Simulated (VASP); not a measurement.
# A slab model of a single sheet of TaSe2

Wanted: how a single sheet of TaSe2 relaxes, and what it costs to take an electron out.

Method: LDA, spin-polarised, with small moments to start from; plane waves and PAW (Se, Ta), in VASP 6.6.1.

## (1) The starting structure

The cell holds 3 atoms: 2 Se and 1 Ta. Cell: a = 3.437 Å, b = 3.437 Å, c = 18.202 Å, α = 90.0°, β = 90.0°, γ = 120.0°. It derives from TaSe2. 1 sheet cut from a layered arrangement of the crystal. Vacuum lies along c.

## (2) Surface relaxation

All atoms relax at the fixed cell.

The input, INCAR:

```
SYSTEM = TaSe2
PREC = Normal
ENCUT = 300
EDIFF = 1E-05
NELM = 120
ISMEAR = 0
SIGMA = 0.05
LREAL = .FALSE.
ALGO = Fast
GGA = CA
NBANDS = 16
ISPIN = 2
MAGMOM = 0.6 0.6 0.6
LMAXMIX = 4
LORBIT = 11
LWAVE = .FALSE.
LCHARG = .FALSE.
KPAR = 2
IBRION = 2
NSW = 40
ISIF = 2
EDIFFG = -0.03
POTIM = 0.4
MAXMIX = 40
IDIPOL = 3
LDIPOL = .TRUE.
DIPOL = 0.5 0.5 0.5
```

The input, POSCAR:

```
TaSe2
1.0
    3.4370000000      0.0000000000      0.0000000000
   -1.7185000000      2.9765293130      0.0000000000
    0.0000000000      0.0000000000     18.2016666666
Se Ta
2 1
Direct
    0.3333333330      0.6666666670      0.5879498210
    0.0000000000      0.0000000000      0.4120501790
    0.6666666670      0.3333333330      0.5000000000
```

The input, KPOINTS:

```
Automatic mesh
0
Gamma
9 9 1
0 0 0
```

Potentials, in the order of the species: Se and Ta (LDA family, release 64).

The run is started by

```bash
$ mpirun -np 2 vasp_std
```

The program printed:

```text
[banner, memory and clock lines left out]
running    2 mpi-ranks, on    1 nodes
 distrk:  each k-point on    1 cores,    2 groups
 distr:  one band on    1 cores,    1 groups

 POSCAR found type information on POSCAR SeTa
 POSCAR found :  2 types and       3 ions
 LDA part: xc-table for (Slater(with rela. corr.)+CA(PZ))
 , standard interpolation
 POSCAR, INCAR and KPOINTS ok, starting setup
 FFT: planning ... GRIDC
 FFT: planning ... GRID_SOFT
 FFT: planning ... GRID
 WAVECAR not read
 entering main loop
       N       E                     dE             d eps       ncg     rms          rms(c)
DAV:   1     0.790672045294E+02    0.79067E+02   -0.41622E+03   768   0.489E+02
DAV:   2    -0.157552448244E+02   -0.94822E+02   -0.87265E+02  1176   0.126E+02
DAV:   3    -0.243220492852E+02   -0.85668E+01   -0.84599E+01  1080   0.452E+01
DAV:   4    -0.244655597885E+02   -0.14351E+00   -0.14341E+00   976   0.696E+00
DAV:   5    -0.244686127371E+02   -0.30529E-02   -0.30513E-02  1104   0.915E-01    0.179E+01
RMM:   6    -0.234488056728E+02    0.10198E+01   -0.17690E+00   768   0.559E+00    0.854E+00
RMM:   7    -0.233461242651E+02    0.10268E+00   -0.52685E-01   768   0.322E+00    0.292E+00
RMM:   8    -0.233432368641E+02    0.28874E-02   -0.13782E-01   768   0.182E+00    0.960E-01
RMM:   9    -0.233558130036E+02   -0.12576E-01   -0.14982E-02   774   0.664E-01    0.807E-01
RMM:  10    -0.233799230195E+02   -0.24110E-01   -0.58137E-03   768   0.379E-01    0.597E-01
RMM:  11    -0.234058857496E+02   -0.25963E-01   -0.49931E-03   768   0.310E-01    0.338E-01
RMM:  12    -0.234154119771E+02   -0.95262E-02   -0.22167E-03   768   0.186E-01    0.184E-01
RMM:  13    -0.234192205770E+02   -0.38086E-02   -0.12618E-03   773   0.134E-01    0.911E-02
RMM:  14    -0.234201801325E+02   -0.95956E-03   -0.25379E-04   774   0.706E-02    0.540E-02
RMM:  15    -0.234201520176E+02    0.28115E-04   -0.14808E-04   730   0.487E-02    0.291E-02
RMM:  16    -0.234204068249E+02   -0.25481E-03   -0.58178E-05   694   0.327E-02    0.136E-02
RMM:  17    -0.234205260941E+02   -0.11927E-03   -0.17024E-05   588   0.165E-02    0.682E-03
RMM:  18    -0.234206187793E+02   -0.92685E-04   -0.11675E-05   573   0.126E-02    0.409E-03
RMM:  19    -0.234207049973E+02   -0.86218E-04   -0.92379E-06   529   0.951E-03    0.230E-03
RMM:  20    -0.234207713122E+02   -0.66315E-04   -0.68282E-06   524   0.828E-03    0.172E-03
RMM:  21    -0.234207961756E+02   -0.24863E-04   -0.26225E-06   426   0.502E-03    0.724E-04
RMM:  22    -0.234208071876E+02   -0.11012E-04   -0.11843E-06   372   0.410E-03    0.491E-04
RMM:  23    -0.234208124379E+02   -0.52503E-05   -0.81638E-07   377   0.391E-03
   1 F= -.23420812E+02 E0= -.23418240E+02  d E =-.234208E+02  mag=     0.0002
 curvature:   0.00 expect dE= 0.000E+00 dE for cont linesearch  0.000E+00
 trial: gam= 0.00000 g(F)=  0.230E-01 g(S)=  0.000E+00 ort = 0.000E+00 (trialstep = 0.100E+01)
 search vector abs. value=  0.230E-01
 bond charge predicted
       N       E                     dE             d eps       ncg     rms          rms(c)
DAV:   1    -0.234345777550E+02   -0.13771E-01   -0.70356E-01   944   0.426E+00    0.568E-01
RMM:   2    -0.234362854820E+02   -0.17077E-02   -0.28991E-02   768   0.913E-01    0.188E-01
RMM:   3    -0.234368431117E+02   -0.55763E-03   -0.29321E-03   774   0.320E-01    0.113E-01
RMM:   4    -0.234369350485E+02   -0.91937E-04   -0.70711E-04   773   0.154E-01    0.725E-02
RMM:   5    -0.234369445667E+02   -0.95182E-05   -0.17467E-04   770   0.733E-02    0.377E-02
RMM:   6    -0.234369726085E+02   -0.28042E-04   -0.56241E-05   749   0.404E-02    0.835E-03
RMM:   7    -0.234370076788E+02   -0.35070E-04   -0.15175E-05   578   0.210E-02    0.393E-03
RMM:   8    -0.234370186073E+02   -0.10928E-04   -0.36093E-06   520   0.104E-02    0.269E-03
RMM:   9    -0.234370215653E+02   -0.29581E-05   -0.82149E-07   428   0.526E-03
   2 F= -.23437022E+02 E0= -.23434498E+02  d E =-.162091E-01  mag=    -0.0003
 trial-energy change:   -0.016209  1 .order   -0.016251   -0.022986   -0.009515
 step:   1.7297(harm=  1.7063)  dis= 0.03643  next Energy=   -23.440477 (dE=-0.197E-01)
 bond charge predicted
       N       E                     dE             d eps       ncg     rms          rms(c)
DAV:   1    -0.234392286070E+02   -0.22100E-02   -0.37502E-01   800   0.310E+00    0.415E-01
RMM:   2    -0.234402133588E+02   -0.98475E-03   -0.14652E-02   768   0.655E-01    0.411E-02
RMM:   3    -0.234404056525E+02   -0.19229E-03   -0.17144E-03   784   0.239E-01    0.159E-02
RMM:   4    -0.234404348746E+02   -0.29222E-04   -0.29252E-04   754   0.104E-01    0.154E-02
RMM:   5    -0.234404467314E+02   -0.11857E-04   -0.71430E-05   706   0.481E-02    0.110E-02
RMM:   6    -0.234404566651E+02   -0.99337E-05   -0.13363E-05   545   0.216E-02
   3 F= -.23440457E+02 E0= -.23437902E+02  d E =-.196442E-01  mag=    -0.0003
 curvature:  -0.85 expect dE=-0.552E-06 dE for cont linesearch -0.552E-06
 trial: gam= 0.00000 g(F)=  0.648E-06 g(S)=  0.000E+00 ort =-0.122E-03 (trialstep = 0.115E+01)
 search vector abs. value=  0.648E-06
 reached required accuracy - stopping structural energy minimisation
```

It took 23 s on 2 MPI ranks of AMD EPYC 7R43, shared host; peak memory 0.26 GiB; 43 s of CPU time.

Lines that name or quote the potential files are left out of all logs, and their timing lines are given in words.

OUTCAR, selected parts (step 2):

```text
ion  position               nearest neighbor table
   1  0.333  0.667  0.588-   3 2.55   3 2.55   3 2.55
   2  0.000  0.000  0.412-   3 2.55   3 2.55   3 2.55
   3  0.667  0.333  0.500-   1 2.55   2 2.55   1 2.55   2 2.55   2 2.55   1 2.55

  LATTYP: Found a hexagonal cell.
 ALAT       =     3.4370000000
 C/A-ratio  =     5.2958006013

 Subroutine GETGRP returns: Found 12 space group operations
 (whereof  6 operations were pure point group operations)

The static configuration has the point symmetry C_3v.
 The point group associated with its full space group is D_3d.

 Found     12 irreducible k-points:

   k-points           NKPTS =     12   k-points in BZ     NKDIM =     12   number of bands    NBANDS=     16

   dimension x,y,z NGX =    16 NGY =   16 NGZ =   80
   dimension x,y,z NGXF=    32 NGYF=   32 NGZF=  160

   ENCUT  =  300.0 eV  22.05 Ry    4.70 a.u.   4.85  4.85 25.71*2*pi/ulx,y,z

   NELECT =      17.0000    total number of electrons

 k-points in reciprocal lattice and weights: Automatic mesh
   0.00000000  0.00000000  0.00000000       0.012
   0.11111111  0.00000000  0.00000000       0.074
   0.22222222  0.00000000  0.00000000       0.074
   0.33333333  0.00000000  0.00000000       0.074
   0.44444444  0.00000000  0.00000000       0.074
   0.11111111  0.11111111  0.00000000       0.074
   0.22222222  0.11111111  0.00000000       0.148
   0.33333333  0.11111111  0.00000000       0.148
   0.44444444  0.11111111  0.00000000       0.074
   0.22222222  0.22222222  0.00000000       0.074
   0.33333333  0.22222222  0.00000000       0.148
   0.33333333  0.33333333  0.00000000       0.025

 dipolmoment           0.000000      0.000000     -0.000003 electrons x Angstroem

 average (electrostatic) potential at core
       1 -66.0759       2 -66.0758       3 -44.2703

 E-fermi :  -1.5370

 spin component 1
 k-point     1 :       0.0000    0.0000    0.0000
  band No.  band energies     occupation
    ...
      2     -15.1049      1.00000
      3      -7.5958      1.00000
      4      -4.6459      1.00000
      5      -4.6459      1.00000
      6      -3.9858      1.00000
      7      -1.4546      0.00991
      8      -1.4546      0.00991
      9      -1.4066      0.00011
     10      -1.3365      0.00000
     11      -1.3365      0.00000
    ...

 k-point     2 :       0.1111    0.0000    0.0000
  band No.  band energies     occupation
    ...
      4      -5.3003      1.00000
      5      -4.5666      1.00000
      6      -3.5142      1.00000
      7      -2.9931      1.00000
      8      -2.3068      1.00000
      9      -1.4905      0.09436
     10      -0.6374      0.00000
     11      -0.4935      0.00000
     12       1.8794      0.00000
     13       2.5639      0.00000
    ...

 k-point     3 :       0.2222    0.0000    0.0000
  band No.  band energies     occupation
    ...
      5      -4.9166      1.00000
      6      -4.4777      1.00000
      7      -3.3331      1.00000
      8      -2.8971      1.00000
      9      -1.9257      1.00000
     10      -0.1701      0.00000
     11       0.0989      0.00000
     12       1.5766      0.00000
     13       2.5851      0.00000
     14       3.6953      0.00000
    ...

 k-point     4 :       0.3333    0.0000    0.0000
  band No.  band energies     occupation
    ...
      5      -5.6963      1.00000
      6      -4.6241      1.00000
      7      -3.8623      1.00000
      8      -2.9939      1.00000
      9      -2.4118      1.00000
     10       0.4200      0.00000
     11       0.4432      0.00000
     12       2.3928      0.00000
     13       2.8034      0.00000
     14       3.9194      0.00000
    ...

 k-point     5 :       0.4444    0.0000    0.0000
  band No.  band energies     occupation
    ...
      5      -5.5105      1.00000
      6      -4.8076      1.00000
      7      -4.1186      1.00000
      8      -2.9225      1.00000
      9      -2.6233      1.00000
     10       0.7283      0.00000
     11       1.1391      0.00000
     12       2.7312      0.00000
     13       2.9609      0.00000
     14       3.3751      0.00000
    ...

 k-point     6 :       0.1111    0.1111    0.0000
  band No.  band energies     occupation
    ...
      4      -5.8404      1.00000
      5      -4.6820      1.00000
      6      -4.0243      1.00000
      7      -3.5801      1.00000
      8      -2.9456      1.00000
      9      -1.4043      0.00009
     10      -0.5181      0.00000
     11      -0.0345      0.00000
     12       1.8414      0.00000
     13       2.1334      0.00000
    ...

  Total       -0.7448108     -0.7448108     -0.0480327      0.0000000     -0.0000000      0.0000000
  in kB       -6.4084902     -6.4084902     -0.4132823      0.0000000     -0.0000000      0.0000000
  external PRESSURE =      -4.4100875 kB  Pullay stress =       0.0000000 kB

  energy-cutoff  :      300.00
  volume of cell :      186.21
      direct lattice vectors                 reciprocal lattice vectors
     3.437000000  0.000000000  0.000000000     0.290951411  0.167980876  0.000000000
    -1.718500000  2.976529313  0.000000000     0.000000000  0.335961751  0.000000000
     0.000000000  0.000000000 18.201666667     0.000000000  0.000000000  0.054940024

 POSITION                                       TOTAL-FORCE (eV/Angst)
 -----------------------------------------------------------------------------------
     -0.00000      1.98435     10.73810         0.000000      0.000000     -0.002898
      0.00000      0.00000      7.46357        -0.000000     -0.000000      0.002898
      1.71850      0.99218      9.10083        -0.000000     -0.000000     -0.000000
 -----------------------------------------------------------------------------------
    total drift:                                0.000001     -0.000001     -0.000124

  FREE ENERGIE OF THE ION-ELECTRON SYSTEM (eV)
  ---------------------------------------------------
  free  energy   TOTEN  =       -23.4404566651 eV

  energy  without entropy=      -23.4353472072  energy(sigma->0) =      -23.43790194

 reached required accuracy - stopping structural energy minimisation

 vacuum level on the upper side and lower side of the slab         3.195         3.195

 total charge
# of ion       s       p       d       tot
------------------------------------------
    1        1.476   2.372   0.057   3.904
    2        1.476   2.372   0.057   3.904
    3        0.563   0.761   3.333   4.658
--------------------------------------------------
tot          3.515   5.505   3.447  12.466

 magnetization (x)
# of ion       s       p       d       tot
------------------------------------------
    1       -0.000  -0.000  -0.000  -0.000
    2       -0.000  -0.000  -0.000  -0.000
    3        0.000   0.000  -0.000  -0.000
--------------------------------------------------
tot          0.000  -0.000  -0.000  -0.000

[... 6 further parts left out ...]
```

The data set Ta keeps the semicore shell frozen, which is cheaper and a little less accurate. The run keeps the 12 symmetry operations of its start, so it cannot find a distortion of lower symmetry.

The steps of the relaxation:

```csv
step,energy less that of the first step (eV),largest force (eV/Å)
1,0.0000,0.5457
2,-0.0162,0.2259
3,-0.0196,0.0029
```

The atoms that moved most (Å):

```csv
atom,dx,dy,dz,length
Se1,0.000,0.000,0.036,0.036
Se2,0.000,0.000,-0.036,0.036
```

Final coordinates:

```xyz
3
Lattice="3.4370 0.0000 0.0000 -1.7185 2.9765 0.0000 0.0000 0.0000 18.2017" Properties=species:S:1:pos:R:3
Se    0.0000    1.9844   10.7381
Se    0.0000    0.0000    7.4636
Ta    1.7185    0.9922    9.1008
```

Numbers from this step:

```yaml
electronic_cycles: 38
electrons: 17
free_energy_toten: -23.44 eV
energy_at_zero_smearing: -23.44 eV
fermi_energy: -1.537 eV
labelled_metallic_from_the_levels_on_this_mesh: yes
dipole_moment: 0, 0, -3.00e-6 e·Å
```

The spin moment in the PAW sphere vanishes on all atoms.

The run ended after 3 ionic steps, 0.020 eV below its first step, once the forces on the free atoms met EDIFFG = -0.03.

Only the dipole across the slab is computed (IDIPOL = 3); zeros along the plane are no results.

[end of part 1 of 2]

[Lines on the potential files, build, host, timing and source positions are cut from VASP's logs without a mark.]

[Logs are printed without paths, hosts, clocks, repeated set-up lines and the standing remarks that a program may print on its own settings, such as how far it seeks lower states.]

[Hosts, paths, dates, database ids (printed as entryN), source tags and the programs' standing remarks are cut or masked in the printed files.]

[In band tables of VASP the shares of atoms and orbitals are scaled to a sum of 1 inside the atoms' spheres.]

[Runs that stopped without an error message from VASP are left out.]
